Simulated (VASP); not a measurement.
# Li2Ca (Fd-3m) in VASP: notebook, part 2 of 2

VASP 6.6.1. The steps go on from the part before.

## Step 5: Single point, r2SCAN (25.91 Å³/atom)

This run uses another cell than the first one, of 25.91 Å³/atom.

File POSCAR:

```
Li2Ca
1.0
    0.0000000000      4.2679558688      4.2679558688
    4.2679558688      0.0000000000      4.2679558688
    4.2679558688      4.2679558688      0.0000000000
Li Ca
4 2
Direct
    0.1250000000      0.1250000000      0.1250000000
    0.6250000000      0.1250000000      0.1250000000
    0.1250000000      0.1250000000      0.6250000000
    0.1250000000      0.6250000000      0.1250000000
    0.5000000000      0.5000000000      0.5000000000
    0.7500000000      0.7500000000      0.7500000000
```

File INCAR.step1:

```
SYSTEM = Li2Ca
  PREC = Accurate
  ENCUT = 520
  ISMEAR = 0
  SIGMA = 0.1
  LREAL = .FALSE.
  LASPH = .TRUE.
  NELM = 80
  NBANDS = 25
  GGA = PE
  ALGO = Normal
  EDIFF = 1E-4
  LWAVE = .TRUE.
  LCHARG = .FALSE.
```

File INCAR.step2:

```
SYSTEM = Li2Ca
  PREC = Accurate
  ENCUT = 520
  EDIFF = 1E-6
  ISMEAR = 0
  SIGMA = 0.1
  LREAL = .FALSE.
  LASPH = .TRUE.
  NELM = 80
  ALGO = Normal
  ISIF = 2
  LWAVE = .FALSE.
  LCHARG = .TRUE.
  METAGGA = R2SCAN
  LMIXTAU = .TRUE.
  LELF = .TRUE.
  LVHAR = .TRUE.
  NBANDS = 25
  ISTART = 1
```

File KPOINTS:

```
regular mesh
0
G
  8 8 8
  0 0 0
```

Potentials or basis: VASP PAW PBE potentials, release 64 (Li_sv, Ca_sv).

The run is started by

```console
cat potpaw_PBE.64/Li_sv/POTCAR potpaw_PBE.64/Ca_sv/POTCAR > POTCAR
cp INCAR.step1 INCAR
mpirun -np 1 vasp_std > vasp.out
cp INCAR.step2 INCAR
mpirun -np 1 vasp_std > vasp.out
```

OUTCAR:

```text
SYSTEM = Li2Ca
   PREC = Accurate
   ENCUT = 520
   EDIFF = 1E-6
   ISMEAR = 0
   LREAL = .FALSE.
   LASPH = .TRUE.
   NELM = 80
   ISIF = 2
   METAGGA = R2SCAN
   ISTART = 1

 ion  position               nearest neighbor table
   1  0.125  0.125  0.125-
   2  0.625  0.125  0.125-
   3  0.125  0.125  0.625-
   4  0.125  0.625  0.125-
   5  0.500  0.500  0.500-
   6  0.750  0.750  0.750-

  LATTYP: Found a face centered cubic cell.
 ALAT       =     8.5359117376

  Lattice vectors:

 A1 = (   0.0000000000,   4.2679558688,   4.2679558688)
 A2 = (   4.2679558688,   0.0000000000,   4.2679558688)
 A3 = (   4.2679558688,   4.2679558688,   0.0000000000)

Analysis of symmetry for initial positions (statically):
=====================================================================
 Subroutine PRICEL returns:
 Original cell was already a primitive cell.

[... 174 lines left out ...]
  ext. energy  EPLUGINS =         0.00000000
  ---------------------------------------------------
  free energy    TOTEN  =       -23.65576309 eV

  energy without entropy =      -23.63822365  energy(sigma->0) =      -23.64699337

 E-fermi :   1.6104     XC(G=0):  -8.0304

 val. band max:        1.5790060343   @ k =   0.5000   0.1250   0.0000
 cond. band min:       1.6242652296   @ k =  -0.2500   0.2500   0.0000
 fundamental gap:      0.0452591953
 Fermi energy:         1.6103536021

 k-point     1 :       0.0000    0.0000    0.0000
  band No.  band energies     occupation
      1     -46.2605      2.00000
      2     -46.2455      2.00000
      3     -46.2455      2.00000
      4     -46.2455      2.00000
      5     -42.1550      2.00000
      6     -42.1354      2.00000
[... 661 lines left out ...]
     24       4.7576      0.00000
     25       5.3358      0.00000

 [... further k-points ...]
[... 5 lines left out ...]
  --------------------------------------------------------------------------------------
  -------------------------------------------------------------------------------------
  Total        1.6215969      1.6215969      1.6215969      0.0000000      0.0000000      0.0000000
  in kB       16.7095107     16.7095107     16.7095107      0.0000000      0.0000000      0.0000000
  external PRESSURE =      16.7095107 kB  Pullay stress =       0.0000000 kB

 VOLUME and BASIS-vectors are now :
 -----------------------------------------------------------------------------
  energy-cutoff  :      520.00
  volume of cell :      155.49
      direct lattice vectors                 reciprocal lattice vectors
     0.000000000  4.267955869  4.267955869    -0.117152102  0.117152102  0.117152102
     4.267955869  0.000000000  4.267955869     0.117152102 -0.117152102  0.117152102
     4.267955869  4.267955869  0.000000000     0.117152102  0.117152102 -0.117152102

 POSITION                                       TOTAL-FORCE (eV/Angst)
 -----------------------------------------------------------------------------------
      1.06699      1.06699      1.06699         0.000000      0.000000     -0.000000
      1.06699      3.20097      3.20097         0.000000      0.000000     -0.000000
      3.20097      3.20097      1.06699         0.000000      0.000000     -0.000000
      3.20097      1.06699      3.20097         0.000000      0.000000     -0.000000
      4.26796      4.26796      4.26796        -0.000000     -0.000000      0.000000
      6.40193      6.40193      6.40193         0.000000      0.000000      0.000000
 -----------------------------------------------------------------------------------
    total drift:                               -0.000000      0.000000      0.000000

  FREE ENERGIE OF THE ION-ELECTRON SYSTEM (eV)
  ---------------------------------------------------
  free  energy   TOTEN  =       -23.6557630855 eV

  energy  without entropy=      -23.6382236479  energy(sigma->0) =      -23.64699337
```

OUTCAR.step1:

```text
SYSTEM = Li2Ca
   PREC = Accurate
   ENCUT = 520
   ISMEAR = 0
   LREAL = .FALSE.
   LASPH = .TRUE.
[... 911 lines left out ...]
      3.20097      1.06699      3.20097         0.000000     -0.000000      0.000000
      4.26796      4.26796      4.26796        -0.000000     -0.000000     -0.000000
      6.40193      6.40193      6.40193         0.000000      0.000000      0.000000
 -----------------------------------------------------------------------------------
    total drift:                               -0.000000      0.000000      0.000000

  FREE ENERGIE OF THE ION-ELECTRON SYSTEM (eV)
  ---------------------------------------------------
  free  energy   TOTEN  =       -11.5547322722 eV

  energy  without entropy=      -11.5327906342  energy(sigma->0) =      -11.54376145
```

OSZICAR.step1:

```text
N       E                     dE             d eps       ncg     rms          rms(c)
DAV:   1     0.258725345868E+03    0.25873E+03   -0.14733E+04  1450   0.125E+03
DAV:   2     0.186490175966E+02   -0.24008E+03   -0.23317E+03  1459   0.360E+02
DAV:   3    -0.754265452177E+01   -0.26192E+02   -0.25521E+02  2813   0.716E+01
DAV:   4    -0.113210344259E+02   -0.37784E+01   -0.37562E+01  2372   0.350E+01
DAV:   5    -0.117413394350E+02   -0.42031E+00   -0.42022E+00  2636   0.828E+00    0.377E+00
DAV:   6    -0.116034070460E+02    0.13793E+00   -0.16481E-01  1976   0.206E+00    0.211E+00
DAV:   7    -0.115538374609E+02    0.49570E-01   -0.17179E-01  2130   0.154E+00    0.157E-01
DAV:   8    -0.115546975013E+02   -0.86004E-03   -0.21562E-02  2304   0.595E-01    0.840E-02
DAV:   9    -0.115547322722E+02   -0.34771E-04   -0.67573E-04  1972   0.112E-01
   1 F= -.11554732E+02 E0= -.11543761E+02  d E =-.219416E-01
```

Wall time 13 min (1 thread of Oxide Virtual Turin-like, shared host); peak memory 0.38 GiB.

What came out:

| Quantity | Value |
| --- | --- |
| Free energy | -23.6558 eV |
| Band gap on the k mesh | zero (bands 16 and 17 overlap by 0.71 eV) |

Caveat: the cutoff is under 1.25 times the usual one of these potentials, so pressure, stress and relaxed cells hold a basis-set (Pulay) error; the PAW data sets were made with another functional, which shifts forces and pressure a little.

## Step 6: The runs side by side

| task | cell | k mesh | cutoff (eV) | gap on the mesh (eV) |
| --- | --- | --- | --- | --- |
| relaxation of cell and atoms | relaxed to 15 GPa from a = 5.479 Å, angles 60.0°, 6 atoms | 8 × 8 × 8 | 600 | none |
| single point | a = 6.262 Å, angles 60.0°, 6 atoms | 4 × 4 × 4 | 520 | none |
| single point | a = 5.969 Å, angles 60.0°, 6 atoms | 8 × 8 × 8 | 520 | none |
| single point | a = 6.036 Å, angles 60.0°, 6 atoms | 8 × 8 × 8 | 520 | none |

Alike in all rows: level r2SCAN; potentials or basis VASP PAW PBE potentials, release 64 (Li_sv, Ca_sv); no spin polarisation; smearing gaussian 0.1 eV.

Caveats: the cutoff is under 1.25 times the usual one of these potentials, so pressure, stress and relaxed cells hold a basis-set (Pulay) error; the PAW data sets were made with another functional, which shifts forces and pressure a little; the cell is relaxed towards a set pressure, so the run minimises the enthalpy, not the energy (at least some runs).

Total energies depend on the potentials used, so only differences within one code and one set of settings carry meaning.

The gap in the log of VASP goes by the Fermi energy; the results here count the filled bands.